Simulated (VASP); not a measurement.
# LuAg3 (Fm-3m) in VASP: single point with LDA

Aim: the single point of LuAg3 with LDA.

All numbers are computed with VASP 6.6.1; they aren't measurements. Logs are shortened: lines on timing, memory, paths and dates and some standing lists are left out, and cuts for length are marked.

## 1. The cell of the first run

Symmetry: Fm-3m, No. 225, cubic system. Conventional cell: a = 6.763 Å, b = 6.763 Å, c = 6.763 Å, α = 90.00°, β = 90.00°, γ = 90.00°. Within 3.9 Å of Lu (site symmetry m-3m) lie 14 Ag at 2.93 to 3.38 Å. Within 3.9 Å of Ag (site symmetry -43m) lie 4 Lu at 2.93 Å and 10 Ag at 2.93 to 3.38 Å. Ag (site symmetry m-3m) has 8 Ag at 2.93 Å and 6 Lu at 3.38 Å within 3.9 Å.

## 2. Single point, LDA

Contents of INCAR:

```
SYSTEM = LuAg3
ALGO = Normal ; EDIFF = 1E-6
ENCUT = 600 ; GGA = CA
GGA_COMPAT = .FALSE. ; ISIF = 2
ISMEAR = -1 ; LASPH = .TRUE.
LCHARG = .FALSE. ; LREAL = .FALSE.
LWAVE = .FALSE. ; NBANDS = 68
NELM = 120 ; PREC = Accurate
SIGMA = 0.02
```

Contents of KPOINTS:

```
k-points
0
G
  2 4 4
  0 0 0
```

Contents of POSCAR:

```
LuAg3
1.0
    0.0000000000      6.7631824600      6.7631824600
    3.3815912300      0.0000000000      3.3815912300
    3.3815912300      3.3815912300      0.0000000000
Lu Ag
2 6
Direct
    0.0000000000      0.0000000000      0.0000000000
    0.5000000000      0.0000000000      0.0000000000
    0.1250000000      0.2500000000      0.2500000000
    0.3750000000      0.7500000000      0.7500000000
    0.2500000000      0.5000000000      0.5000000000
    0.6250000000      0.2500000000      0.2500000000
    0.8750000000      0.7500000000      0.7500000000
    0.7500000000      0.5000000000      0.5000000000
```

Potentials or basis: VASP PAW PBE potentials, release 64 (Lu, Ag).

The run is started by

```
$ cat potpaw_PBE.64/Lu/POTCAR potpaw_PBE.64/Ag/POTCAR > POTCAR
$ mpirun -np 1 vasp_std > vasp.out
```

OUTCAR:

```text
SYSTEM = LuAg3
   EDIFF = 1E-6
   ENCUT = 600
   GGA = CA
   ISIF = 2
   ISMEAR = -1
   LASPH = .TRUE.
   LREAL = .FALSE.
   NELM = 120
   PREC = Accurate

 ion  position               nearest neighbor table
   1  0.000  0.000  0.000-   7 2.93   7 2.93   3 2.93   4 2.93   6 2.93   7 2.93   3 2.93   3 2.93
                             5 3.38   8 3.38   8 3.38   5 3.38   8 3.38   5 3.38
   2  0.500  0.000  0.000-   4 2.93   4 2.93   3 2.93   4 2.93   6 2.93   7 2.93   6 2.93   6 2.93
                             5 3.38   8 3.38   5 3.38   5 3.38   8 3.38   8 3.38
   3  0.125  0.250  0.250-   1 2.93   1 2.93   1 2.93   2 2.93   5 2.93   8 2.93   5 2.93   5 2.93
                             7 3.38   7 3.38   4 3.38   4 3.38   7 3.38   4 3.38
   4  0.375  0.750  0.750-   5 2.93   5 2.93   1 2.93   2 2.93   5 2.93   8 2.93   2 2.93   2 2.93
                             3 3.38   6 3.38   3 3.38   3 3.38   6 3.38   6 3.38
   5  0.250  0.500  0.500-   3 2.93   3 2.93   3 2.93   4 2.93   6 2.93   7 2.93   4 2.93   4 2.93
                             2 3.38   1 3.38   1 3.38   2 3.38   1 3.38   2 3.38
   6  0.625  0.250  0.250-   2 2.93   2 2.93   1 2.93   2 2.93   5 2.93   8 2.93   8 2.93   8 2.93
                             7 3.38   4 3.38   4 3.38   7 3.38   4 3.38   7 3.38
   7  0.875  0.750  0.750-   8 2.93   8 2.93   1 2.93   2 2.93   5 2.93   8 2.93   1 2.93   1 2.93
                             3 3.38   6 3.38   6 3.38   3 3.38   6 3.38   3 3.38
   8  0.750  0.500  0.500-   6 2.93   6 2.93   3 2.93   4 2.93   6 2.93   7 2.93   7 2.93   7 2.93
                             2 3.38   2 3.38   1 3.38   2 3.38   1 3.38   1 3.38

  LATTYP: Found a trigonal (rhomboedric) cell.
 ALAT       =     8.2831730322
 COS(alpha) =     0.8333333333

  Lattice vectors:

 A1 = (   3.3815912300,  -3.3815912300,  -6.7631824600)
 A2 = (   6.7631824600,  -3.3815912300,  -3.3815912300)
 A3 = (   3.3815912300,  -6.7631824600,  -3.3815912300)

Analysis of symmetry for initial positions (statically):
=====================================================================
 Subroutine PRICEL returns following result:

  LATTYP: Found a face centered cubic cell.
 ALAT       =     6.7631824600

  Lattice vectors:

 A1 = (   0.0000000000,   3.3815912300,   3.3815912300)
 A2 = (   3.3815912300,   0.0000000000,   3.3815912300)
 A3 = (   3.3815912300,   3.3815912300,   0.0000000000)

   2 primitive cells build up your supercell.

 Routine SETGRP: Setting up the symmetry group for a
 trigonal (rhombohedral) supercell.

 Subroutine GETGRP returns: Found 12 space group operations
 (whereof 12 operations were pure point group operations)
 out of a pool of 12 trial point group operations.

The static configuration has the point symmetry D_3d.

Analysis of symmetry for dynamics (positions and initial velocities):
[... 138 lines left out ...]
   NELECT =     116.0000    total number of electrons
   NUPDOWN=      -1.0000    fix difference up-down
   EMIN   =  10.00;   EMAX   =-10.00  energy-range for DOS
   EFERMI =   0.00;   METHOD = LEGACY
   ISMEAR =    -1;   SIGMA  =   0.02  broadening in eV -4-tet -1-fermi 0-gaus
   EFERMI_NEDOS =   21; number of points for ismear=-14 and -15
   IALGO  =     38    algorithm
   IMIX   =      4    mixing-type and parameters
     AMIX     =   0.40;   BMIX     =  1.00
     AMIX_MAG =   1.60;   BMIX_MAG =  1.00
  volume/ion in A,a.u.               =      19.33       130.48
  Fermi-wavevector in a.u.,A,eV,Ry     =   1.487372  2.810726 30.099852  2.212277
  Thomas-Fermi vector in A             =   2.600541
   LORBIT       =      0    0 simple, 1 ext, 2 COOP (PROOUT), +10 PAW based schemes
   GGA     = CA    functional components
   LHFCALC =     F    Hartree Fock is set to
   AEXX    =    0.0000 exact exchange contribution
   IVDW    =     0    specifies the selected vdW correction
   LEPSILON=     F    determine dielectric tensor
   LRPA    =     F    only Hartree local field effects (RPA)
 non-spin polarized calculation
  energy-cutoff  :      600.00
  volume of cell :      154.68
 maximum number of plane-waves:      5180
 NGX is ok and might be reduce to    80
   NGX = 39   NGY = 19   NGZ = 19

 number of electron     115.9999991 magnetization

 Free energy of the ion-electron system (eV)
  ---------------------------------------------------
  ext. energy  EPLUGINS =         0.00000000
  ---------------------------------------------------
  free energy    TOTEN  =       -34.76505912 eV

  energy without entropy =      -34.74531080  energy(sigma->0) =      -34.75518496

 E-fermi :   6.5325     XC(G=0): -12.2356

 val. band max:        6.5297520900   @ k =   0.5000   0.2500   0.0000
 cond. band min:       6.5826226414   @ k =   0.0000   0.2500   0.0000
 fundamental gap:      0.0528705513
 Fermi energy:         6.5325257276

 k-point     1 :       0.0000    0.0000    0.0000
  band No.  band energies     occupation
      1     -49.9025      2.00000
      2     -49.9022      2.00000
      3     -20.7889      2.00000
      4     -20.7766      2.00000
      5     -20.7766      2.00000
      6     -20.7752      2.00000
[... 557 lines left out ...]
     67       9.7622      0.00000
     68      10.3182      0.00000

------------------------ aborting loop because EDIFF is reached ----------------------------------------

  FORCE on cell =-STRESS in cart. coord.  units (eV):
  Direction    XX          YY          ZZ          XY          YZ          ZX
  --------------------------------------------------------------------------------------
  -------------------------------------------------------------------------------------
  Total       -5.4865251     -5.4865251     -5.4865251     -0.0001935      0.0001935     -0.0001935
  in kB      -56.8309133    -56.8309133    -56.8309133     -0.0020043      0.0020043     -0.0020043
  external PRESSURE =     -56.8309133 kB  Pullay stress =       0.0000000 kB

 VOLUME and BASIS-vectors are now :
 -----------------------------------------------------------------------------
  energy-cutoff  :      600.00
  volume of cell :      154.68
      direct lattice vectors                 reciprocal lattice vectors
     0.000000000  6.763182460  6.763182460    -0.073929693  0.073929693  0.073929693
     3.381591230  0.000000000  3.381591230     0.147859385 -0.147859385  0.147859385
     3.381591230  3.381591230  0.000000000     0.147859385  0.147859385 -0.147859385

 POSITION                                       TOTAL-FORCE (eV/Angst)
 -----------------------------------------------------------------------------------
      0.00000      0.00000      0.00000        -0.000000      0.000000      0.000000
      0.00000      3.38159      3.38159        -0.000000      0.000000      0.000000
      1.69080      1.69080      1.69080        -0.000022      0.000022      0.000022
      5.07239      5.07239      5.07239         0.000022     -0.000022     -0.000022
      3.38159      3.38159      3.38159        -0.000000      0.000000      0.000000
      1.69080      5.07239      5.07239        -0.000022      0.000022      0.000022
      5.07239      8.45398      8.45398         0.000022     -0.000022     -0.000022
      3.38159      6.76318      6.76318        -0.000000      0.000000      0.000000
 -----------------------------------------------------------------------------------
    total drift:                                0.000000      0.000000      0.000000

  FREE ENERGIE OF THE ION-ELECTRON SYSTEM (eV)
  ---------------------------------------------------
  free  energy   TOTEN  =       -34.7650591187 eV

  energy  without entropy=      -34.7453107977  energy(sigma->0) =      -34.75518496
```

stdout:

```text
POSCAR found type information on POSCAR LuAg
 POSCAR found :  2 types and       8 ions
 scaLAPACK will be used
 -----------------------------------------------------------------------------
|                                                                             |
|                                                                             |
|     You enforced a specific xc type in the INCAR file but a different       |
[... 23 lines left out ...]
 -----------------------------------------------------------------------------

 POSCAR, INCAR and KPOINTS ok, starting setup
 FFT: planning ... GRIDC
 FFT: planning ... GRID_SOFT
 FFT: planning ... GRID
 WAVECAR not read
 entering main loop
```

Wall time 2.2 min (1 thread of AMD EPYC 9R45 (Zen 5), shared host); peak memory 0.28 GiB.

What came out:

| Item | Value |
| --- | --- |
| Free energy | -34.7651 eV |
| Pressure | -5.7 GPa |
| Band gap on the k mesh | zero (bands 58 and 59 overlap by 2.30 eV) |

Caveat: the k points lie up to 0.40 Å⁻¹ apart, too coarse for converged energies and pressures of a metal; the PAW data sets were made with another functional, which shifts forces and pressure a little; spin-orbit coupling is left out, which moves the levels of the heavy elements.

The gap in the log of VASP goes by the Fermi energy; the results here count the filled bands.